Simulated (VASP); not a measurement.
# Settings for GaAs: forces in the RPA

GaAs, P1 (no. 1), 2 atoms in the cell. PBE, RPA forces; PAW potentials As_GW, Ga_d_GW (PBE set). VASP 6.6.1.

Wanted: RPA forces within 0.02 eV/Å.

POSCAR:
```
GaAs
1.0
    0.0000000000      2.8268500000      2.8268500000
    2.8268500000      0.0000000000      2.8268500000
    2.8268500000      2.8268500000      0.0000000000
As Ga
1 1
Direct
    0.7707800000      0.7617860000      0.7623140000
    0.0123820000      0.0006490000      0.0077870000
```

The series start from Plane-wave cutoff ENCUT (eV): 450; k mesh: 2x2x2; Frequency points NOMEGA: 10; FFT grid for exchange (PRECFOCK): Normal; NTAUPAR: by MAXMEM. Each series keeps the choices made before it, and each single choice may use up half of a tolerance. Times cover all steps of a run.

## Plane-wave cutoff ENCUT (eV)

| Plane-wave cutoff ENCUT (eV) | RPA forces, largest deviation (eV/Å) |
|---|---|
| 350 | 0.002 |
| 450 | 0.001 |
| 550 (reference) | 0.000 |

Chosen: 350, the loosest value from which every tighter one stays within half of the tolerance.

## k mesh

| k mesh | RPA forces, largest deviation (eV/Å) |
|---|---|
| 1x1x1 | 1.304 |
| 2x2x2 | 0.031 |
| 3x3x3 (reference) | 0.000 |

Chosen: 3x3x3; the next looser run is off by more than half of the tolerance, so convergence isn't shown beyond this value.

## Frequency points NOMEGA

| Frequency points NOMEGA | RPA forces, largest deviation (eV/Å) |
|---|---|
| 4 | 0.274 |
| 6 | 0.084 |
| 8 | 0.021 |
| 10 | 0.002 |
| 14 (reference) | 0.000 |

Chosen: 10.

## FFT grid for exchange (PRECFOCK)

| FFT grid for exchange (PRECFOCK) | RPA forces, largest deviation (eV/Å) |
|---|---|
| Normal | 0.000 |
| Fast | 0.003 |

Chosen: Fast; it ran faster than the first row here, though the host's load varied.

## NTAUPAR

| NTAUPAR | RPA forces, largest deviation (eV/Å) | Time (s) |
|---|---|---|
| by MAXMEM | 0.000 | 270 |
| 1 | 0.000 | 281 |
| 2 | 0.000 | 248 |

Chosen: by MAXMEM; no other choice that stays within half of the tolerance saves 30 % of the time.

A joint check of all choices isn't shown.

## The input

INCAR.step1:
```
  ALGO = Normal
  EDIFF = 1E-8
  ENCUT = 350
  GGA = PE
  ISMEAR = 0
  LASPH = T
  LCHARG = F
  LREAL = F
  LWAVE = T
  PREC = Accurate
  SIGMA = 0.05
```

INCAR.step2, as INCAR.step1 but for:
```
- ALGO = Normal
- LWAVE = T
+ ALGO = RPAR
+ ISIF = 0
+ LFOCKSTD = T
+ LRPAFORCE = T
+ LWAVE = F
+ MAXMEM = 3500
+ NOMEGA = 10
+ PRECFOCK = Fast
```

KPOINTS:
```
Automatic mesh
0
Gamma
  3 3 3
  0 0 0
```

Commands (each step's output is kept before the next begins):
```
cat potpaw_PBE.64/As_GW/POTCAR potpaw_PBE.64/Ga_d_GW/POTCAR > POTCAR
cp INCAR.step1 INCAR
mpirun -np 4 vasp_std > vasp.out
cp INCAR.step2 INCAR
mpirun -np 4 vasp_std > vasp.out
```

Limits: The plane-wave cutoff lies under the usual one for these potentials, so absolute numbers hold a basis-set error.

The chosen input took VASP 6.6.1 270 s on 4 cores (AMD EPYC 9R45 (Zen 5)), a shared host.

## An input that fails: ALGO = ACFDT

VASP's message: Currently RPA forces (LRPAFORCES = .TRUE.) can be calculated only with the formalism of euclidean quantum field theory (imaginary time Greens functions). That is, only ALGO = RPAR[K] | G0W0R[K] or similar options are ….

Changes against the starting input:
```
(step 2)
- ALGO = RPAR
+ ALGO = ACFDT
```
